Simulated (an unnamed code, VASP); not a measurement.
**Cross-check of MgBr2 between VASP and the unnamed code**

One calculation is typed for both programs; each brings its own data sets and cutoff. How far apart do they land?

Program: the unnamed code. Level of theory: plane waves, with VASP 6.6.1 beside it; single point at LDA. Results are calculated unless marked as measured.

The database entry behind the starting cell has ideal inner coordinates that were not refined, so it need not match the best structure at ambient conditions.

## Step 1: Starting point

Symmetry: P-3m1, No. 164, trigonal system. The conventional cell has a = 3.810 Å, b = 3.810 Å, c = 6.260 Å, α = 90.00°, β = 90.00°, γ = 120.00°. Nearest to Br lie 3 Mg at 2.70 Å. Mg has 6 Br at 2.70 Å nearest. Farther neighbours and most contacts between anions are not listed.

## Step 2: VASP: single point, LDA

A single point gives forces, pressure and levels at one fixed geometry, so differences don't come from the geometry; what else differs is listed under the comparison.

Lines of VASP's logs that name or quote its potential files are left out.

INCAR reads:

```
SYSTEM = MgBr2
PREC = Accurate
ENCUT = 400
EDIFF = 1E-07
NELM = 100
ISMEAR = 0
SIGMA = 0.01
LREAL = .FALSE.
ALGO = Normal
GGA = CA
NBANDS = 14
LORBIT = 11
LWAVE = .FALSE.
LCHARG = .FALSE.
KPAR = 2
```

POSCAR reads:

```
MgBr2
1.0
    3.8100000000      0.0000000000      0.0000000000
   -1.9050000000      3.2995567884      0.0000000000
    0.0000000000      0.0000000000      6.2600000000
Br Mg
2 1
Direct
    0.6666666667      0.3333333333      0.7500000000
    0.3333333333      0.6666666667      0.2500000000
    0.0000000000      0.0000000000      0.0000000000
```

KPOINTS reads:

```
Automatic mesh
0
Gamma
6 6 3
0 0 0
```

PAW data sets: Br and Mg (PBE family, release 64).

The run is started by

```
$ mpirun -np 2 vasp_std
```

Numbers of over 12 decimals in the logs are rounded to 6 here.

Output:

```text
[banner, memory and clock lines left out]
running    2 mpi-ranks, on    1 nodes
 distrk:  each k-point on    1 cores,    2 groups
 distr:  one band on    1 cores,    1 groups

 POSCAR found type information on POSCAR BrMg
 POSCAR found :  2 types and       3 ions
|                                                                             |
|               ----> ADVICE to this user running VASP <----                  |
|                                                                             |
|     You enforced a specific xc type in the INCAR file but a different       |
|     [... a line on the potential file left out ...]
|     I HOPE YOU KNOW WHAT YOU ARE DOING!                                     |
|                                                                             |

 LDA part: xc-table for (Slater(with rela. corr.)+CA(PZ))
 , standard interpolation
 POSCAR, INCAR and KPOINTS ok, starting setup
 FFT: planning ... GRIDC
 FFT: planning ... GRID_SOFT
 FFT: planning ... GRID
 WAVECAR not read
 entering main loop
       N       E                     dE             d eps       ncg     rms          rms(c)
DAV:   1     0.780426434285E+02    0.78043E+02   -0.56256E+03   476   0.760E+02
DAV:   2    -0.452894559882E+01   -0.82572E+02   -0.75762E+02   678   0.148E+02
DAV:   3    -0.107981907992E+02   -0.62692E+01   -0.62439E+01   620   0.476E+01
DAV:   4    -0.108552057195E+02   -0.57015E-01   -0.57008E-01   548   0.551E+00
DAV:   5    -0.108557155671E+02   -0.50985E-03   -0.50983E-03   644   0.525E-01    0.420E+00
DAV:   6    -0.106512214297E+02    0.20449E+00   -0.21602E-01   524   0.254E+00    0.249E+00
DAV:   7    -0.106142793291E+02    0.36942E-01   -0.99563E-02   554   0.169E+00    0.830E-01
DAV:   8    -0.106114494309E+02    0.28299E-02   -0.69242E-03   554   0.509E-01    0.582E-02
DAV:   9    -0.106113834341E+02    0.65997E-04   -0.37950E-04   602   0.149E-01    0.593E-02
DAV:  10    -0.106113790561E+02    0.43780E-05   -0.29133E-05   566   0.346E-02    0.269E-02
DAV:  11    -0.106113781459E+02    0.91017E-06   -0.47813E-06   584   0.137E-02    0.567E-03
DAV:  12    -0.106113778719E+02    0.27405E-06   -0.11032E-06   566   0.656E-03    0.345E-03
DAV:  13    -0.106113778711E+02    0.81980E-09   -0.43232E-08   388   0.133E-03
   1 F= -.10611378E+02 E0= -.10611378E+02  d E =-.843117E-57
```

Hardware: 2 MPI ranks of Intel Xeon 6975P-C (Granite Rapids), shared host.

Parts of OUTCAR (step 2):

```text
ion  position               nearest neighbor table
   1  0.667  0.333  0.750-   3 2.70   3 2.70   3 2.70
   2  0.333  0.667  0.250-   3 2.70   3 2.70   3 2.70
   3  0.000  0.000  0.000-   1 2.70   2 2.70   2 2.70   1 2.70   1 2.70   2 2.70

  LATTYP: Found a hexagonal cell.
 ALAT       =     3.8100000000
 C/A-ratio  =     1.6430446194

 Subroutine GETGRP returns: Found 12 space group operations
 (whereof 12 operations were pure point group operations)

The static configuration has the point symmetry D_3d.

 Found     17 irreducible k-points:

   k-points           NKPTS =     17   k-points in BZ     NKDIM =     17   number of bands    NBANDS=     14

   dimension x,y,z NGX =    28 NGY =   28 NGZ =   42
   dimension x,y,z NGXF=    56 NGYF=   56 NGZF=   84

   ENCUT  =  400.0 eV  29.40 Ry    5.42 a.u.   6.21  6.21 10.21*2*pi/ulx,y,z

   NELECT =      16.0000    total number of electrons

 k-points in reciprocal lattice and weights: Automatic mesh
   0.00000000  0.00000000  0.00000000       0.009
   0.16666667  0.00000000  0.00000000       0.056
   0.33333333  0.00000000  0.00000000       0.056
   0.50000000  0.00000000  0.00000000       0.028
   0.16666667  0.16666667  0.00000000       0.056
   0.33333333  0.16666667  0.00000000       0.111
   0.33333333  0.33333333  0.00000000       0.019
   0.00000000  0.00000000  0.33333333       0.019
   0.16666667  0.00000000  0.33333333       0.056
[...]
-0.16666667  0.50000000  0.33333333       0.111
   0.33333333  0.33333333  0.33333333       0.037

 average (electrostatic) potential at core
       1 -63.6372       2 -63.6372       3 -39.3569

 E-fermi :   0.2412

 k-point     1 :       0.0000    0.0000    0.0000
  band No.  band energies     occupation
    ...
      4      -0.3162      2.00000
      5      -0.3162      2.00000
      6       0.0763      2.00000
      7       0.0763      2.00000
      8       0.1309      2.00000
      9       4.0802      0.00000
     10       5.8923      0.00000
     11       8.9666      0.00000
     12       8.9666      0.00000
     13       9.5298      0.00000
    ...

 k-point     2 :       0.1667    0.0000    0.0000
  band No.  band energies     occupation
    ...
      4      -1.2399      2.00000
      5      -0.8033      2.00000
      6      -0.5769      2.00000
      7       0.0001      2.00000
      8       0.0236      2.00000
      9       5.1462      0.00000
     10       6.7828      0.00000
     11       7.8586      0.00000
     12       9.0512      0.00000
     13       9.2747      0.00000
    ...

 k-point     3 :       0.3333    0.0000    0.0000
  band No.  band energies     occupation
    ...
      4      -2.4187      2.00000
      5      -1.8536      2.00000
      6      -0.9789      2.00000
      7      -0.3599      2.00000
      8      -0.2085      2.00000
      9       5.7337      0.00000
     10       6.5037      0.00000
     11       7.3018      0.00000
     12       9.1024      0.00000
     13       9.1374      0.00000
    ...

  Total       -1.1203271     -1.1203271     -1.6339816      0.0000000      0.0000000      0.0000000
  in kB      -22.8086995    -22.8086995    -33.2661721      0.0000000      0.0000000      0.0000000
  external PRESSURE =     -26.2945237 kB  Pullay stress =       0.0000000 kB

  energy-cutoff  :      400.00
  volume of cell :       78.70
      direct lattice vectors                 reciprocal lattice vectors
     3.810000000  0.000000000  0.000000000     0.262467192  0.151535504  0.000000000
    -1.905000000  3.299556788  0.000000000     0.000000000  0.303071007  0.000000000
     0.000000000  0.000000000  6.260000000     0.000000000  0.000000000  0.159744409

 POSITION                                       TOTAL-FORCE (eV/Angst)
 -----------------------------------------------------------------------------------
      1.90500      1.09985      4.69500        -0.000000      0.000000      0.483468
     -0.00000      2.19970      1.56500         0.000000     -0.000000     -0.483468
      0.00000      0.00000      0.00000         0.000000      0.000000      0.000000
 -----------------------------------------------------------------------------------
    total drift:                                0.000000     -0.000000     -0.000000

  FREE ENERGIE OF THE ION-ELECTRON SYSTEM (eV)
  ---------------------------------------------------
  free  energy   TOTEN  =       -10.6113778711 eV

  energy  without entropy=      -10.6113778711  energy(sigma->0) =      -10.61137787

 total charge
# of ion       s       p       d       tot
------------------------------------------
    1        1.602   3.242   0.012   4.856
    2        1.602   3.242   0.012   4.856
    3        0.136   0.119   0.035   0.291
--------------------------------------------------
tot          3.341   6.603   0.059  10.003

[... 3 further parts left out ...]
```

The PAW data sets were made with PBE, though LDA sets exist; this is a small mismatch.

## Step 3: unnamed code: single point, LDA

The unnamed code runs on its default PAW (the set named soft_2) files.

The same cell, functional (in two slightly different forms), mesh and smearing now go to the unnamed code, which takes its cutoff from its data sets.

input.yaml reads:

```yaml
crystal:
  lattice:
    - [3.81, 0.0, 0.0]
    - [-1.905, 3.2995567884, 0.0]
    - [0.0, 0.0, 6.26]
  atoms:
    - { symbol: Br, position: [0.6666666667, 0.3333333333, 0.75] }
    - { symbol: Br, position: [0.3333333333, 0.6666666667, 0.25] }
    - { symbol: Mg, position: [0.0, 0.0, 0.0] }
hamiltonian:
  xc: lda
  pseudopotentials: { kind: paw }
kpoints:
  mp_grid: { grid: [6, 6, 3] }
scf:
  occupations: { method: gaussian, width: 0.01 }
  n_extra_bands: 4
output:
  forces: true
  stress: true
  eigenvalues: true
```

The run is started by

```
$ dft run input.yaml --threads 2 --pin off --max-ram 4608MiB --backend cpu --events-out ev --progress --plain --runs-dir out
```

Output:

```text
scf.n_extra_bands = 4 over 12 filled bands (N_el = 24.0): the run solves 16 bands
Engine: dft, aarch64-unknown-linux-gnu
Pseudopotentials: kind: paw
Pseudopotential: Br, paw, valence charge 7, recommended cutoff 420 eV (normal), Br.paw
Pseudopotential: Mg, paw, valence charge 10, recommended cutoff 420 eV (normal), Mg.paw
Functional definition: SPW92
  exchange = slater_x
  correlation = pw_c
Crystal: 3 atoms, lattice volume = 78.696 Å³
Basis set: ecut = 420 eV, 1521 PW (Γ)
Bands: 16, of which v1, the nominal top of the filled ones, is band 12 counted from 1 (11 counted from 0)
Symmetry: 12 space group operations
Space group: P-3m1 (ITA 164), of the structure as read, at distance tolerance 4.3e-5 Å
k-points: 17 of 108
Non-local potential: Br, projectors of the file, l = 0: 2, l = 1: 2, l = 2: 2
Non-local potential: Mg, projectors of the file, l = 0: 3, l = 1: 2, l = 2: 1
PAW form: soft (Blöchl's): semilocal exchange-correlation on the pseudo side does not see the compensation charge
PAW frozen core: Br, regenerated for the run's functional, and the local potential with it (the file was generated under x = pbe(κ = 0.804, μ = 0.219515), c = pbe(β = 0.066725))
PAW frozen core: Mg, regenerated for the run's functional, and the local potential with it (the file was generated under x = pbe(κ = 0.804, μ = 0.219515), c = pbe(β = 0.066725))
PAW one-centre angular grid: Br, 110 points (default); XC on 64 Gauss nodes
PAW one-centre angular grid: Mg, 110 points (default); XC on 64 Gauss nodes
Initial density: superposition of atomic densities (neutral atoms: chi_scale 0, normalization atom), corrected by the library's trained network
Initial wavefunctions: pseudopotential atomic-orbital guess
Functional: x = slater, c = lda
SCF iter   1: F=—  HF=-7293.802057 eV  |F-HF|=—  |Δ(HF+E_count)|=         —  Δρ=4.89e-3  dr2=8.66e-3  ethr=1.77e-3  ⟨swp⟩=8.2  Hψ=1644  notcnv=0
preconditioner: auto → Resta (q_TF=auto, 2.238 Å⁻¹)  ε∞=3.1  [insulator: Δε(μ)=3.920 eV  Ē_g=11.624 eV  σ=0.010 eV  W_gap=1.00  n_scr=22 (ndim 8)  ℏωp=16.7 eV  f_vac=0.025  D(μ)=0.00/eV (n_scr^D=0)  ε∞_Penn≈3.1]
SCF iter   2: F=—  HF=-7293.797646 eV  |F-HF|=—  |Δ(HF+E_count)|=   4.41e-3  Δρ=2.34e-3  dr2=2.69e-3  ethr=3.61e-5  ⟨swp⟩=2.0  Hψ=679  notcnv=0
SCF iter   3: F=—  HF=-7293.796982 eV  |F-HF|=—  |Δ(HF+E_count)|=   6.64e-4  Δρ=5.00e-4  dr2=1.61e-4  ethr=1.12e-5  ⟨swp⟩=2.6  Hψ=499  notcnv=0
SCF iter   4: F=—  HF=-7293.796967 eV  |F-HF|=—  |Δ(HF+E_count)|=   1.47e-5  Δρ=7.11e-5  dr2=4.99e-6  ethr=6.71e-7  ⟨swp⟩=1.4  Hψ=332  notcnv=0
SCF iter   5: F=—  HF=-7293.796968 eV  |F-HF|=—  |Δ(HF+E_count)|=   7.60e-7  Δρ=2.09e-5  dr2=5.04e-7  ethr=2.08e-8  ⟨swp⟩=2.0  Hψ=372  notcnv=0
SCF iter   6: F=-7293.796968 eV  HF=-7293.796968 eV  |F-HF|=6.02e-9  |Δ(HF+E_count)|=   2.68e-7  Δρ=3.81e-6  dr2=1.61e-8  ethr=4.17e-10  ⟨swp⟩=6.1  Hψ=1327  notcnv=0
SCF 1 converged in 6 iterations: F = -7293.796968 eV  dr2 = 1.61e-8
  greatest PAW one-centre occupation: 1.000 electrons in one spin orbital (limit 2), on the Mg atom at site 2 (counted from 0), in its partial waves of l = 0
SCF converged after 6 iterations
Free energy (F): -7293.796968 eV
Harris-Foulkes:  -7293.796968 eV  (|F-HF|=6.02e-9)
Internal energy: -7293.796968 eV  (E = F + TS)
E sigma→0 (E₀):  -7293.796968 eV
Fermi energy:    4.580377 eV
--- Per-component energies (eV) ---
  E_band       = -403.459987
  E_kinetic    = 344.484376
  E_local      = -2333.423704  (includes V_loc(G=0)·N_el)
  E_nonlocal   = 239.801853
  E_hartree    = 823.859983
  E_xc         = -551.862174
  E_vxc        = -247.934041  (∫ρ·V_xc dr)
  E_paw        = -4593.248527  (= ΣΔE_a)
  E_vpaw       = -54.108741  (= ΣTr[D̂ρ^β])
  E_aug_tail   = -0.000005  (compensation charges beyond the density's cutoff)
  E_ewald      = -1223.972271
  E_core_change = 0.563502  (= ΣΔE_core)
  E_smearing   = -0.000000  (= −TS)
  E_closure    = 0.000000  (closes the sum)
  Σ components = -7293.796968   (vs F -7293.796968, Δ=0.00e0)
--- Forces (eV/Å), atoms counted from 1 ---
  atom   1  Br     0.00000000    -0.00000000     0.49360576
  atom   2  Br    -0.00000000     0.00000000    -0.49360576
  atom   3  Mg    -0.00000000    -0.00000000     0.00000000
  max |Σ_I F_I| component: 5.55e-17 eV/Å
--- Stress (GPa, compression-positive) ---
       -2.275880       0.000000       0.000000
        0.000000      -2.275880       0.000000
        0.000000       0.000000      -3.323827
  P = ⅓ Tr σ = -2.6252 GPa (-26.252 kbar)
--- Band table (eV; the first three rows and the last of 17) ---
  k-point 0: bands = [... 8 lower, 2.1712, 2.5613, 2.5613, 2.6151, 6.5457, 8.3827, 11.4643, 11.4643]
  k-point 1: bands = [... 8 lower, 2.2463, 2.2463, 2.4824, 2.4824, 7.5457, 8.4005, 11.3032, 11.3032]
  k-point 2: bands = [... 8 lower, 1.6846, 1.9121, 2.4857, 2.5085, 7.6122, 9.2745, 10.3504, 11.5557]
  k-point 16: bands = [... 8 lower, -0.0468, 0.5578, 1.9163, 1.9163, 8.6360, 9.8359, 9.8359, 11.6827]
```

The job ended after 1.5 s (2 threads of Arm Neoverse N1, shared host; peak memory 0.29 GiB).

The run ends at a pressure of -2.63 GPa, with forces up to 0.49 eV/Å.

## Step 4: Side by side

Known differences besides the potentials themselves: the two LDA forms differ slightly; the data sets hold 24 valence electrons in the unnamed code (default PAW (the set named soft_2) files) and 16 in VASP; the cutoff is 420 eV in the unnamed code and 400 eV in VASP; the unnamed code makes its cores anew for this functional, VASP keeps those of its PBE data sets; VASP's log shows a relativistic correction to its local exchange, the unnamed code's none. Total energies have different zeros and are not compared.

Compared:

```csv
quantity,unnamed code,VASP,difference
pressure (GPa),-2.63,-2.63,0.00
gap on the k mesh (eV),3.931,3.949,-0.019
```

Forces (eV/Å; atoms numbered as in POSCAR):

```
atom       unnamed x, y, z          VASP x, y, z
 Br1   0.000, 0.000, 0.494   0.000, 0.000, 0.483
 Br2  0.000, 0.000, -0.494  0.000, 0.000, -0.483
 Mg3   0.000, 0.000, 0.000   0.000, 0.000, 0.000
```

The forces differ by 4.8 meV/Å r.m.s., which is 2.1 % of the r.m.s. force of 0.23 eV/Å (both taken over all components). A gap on the mesh is an upper bound, since the band edges may lie between its points. The unnamed code's pressure holds a Pulay correction of 0.02 GPa; VASP's holds none.

## Step 5: What came out

```yaml
r_m_s_force_difference_single_point_lda: 2.1 % of the r.m.s. force
```

The r.m.s. force difference is 2.1 % of the r.m.s. force (single point, LDA), within the 3 % picked in this series as the mark of a large difference. How closely two codes agree says nothing of how well the functional describes the real material.

[Lines on the potential files, build, host, timing and source positions are cut from VASP's logs without a mark.]

[Logs are printed without paths, hosts, clocks, repeated set-up lines and the standing remarks that a program may print on its own settings, such as how far it seeks lower states.]

[Hosts, paths, dates, database ids (printed as entryN), source tags and the programs' standing remarks are cut or masked in the printed files.]

[VASP's PBE data sets in a run with another functional are called a small mismatch above; for pressures it isn't always small: they can move by 1 GPa and more.]
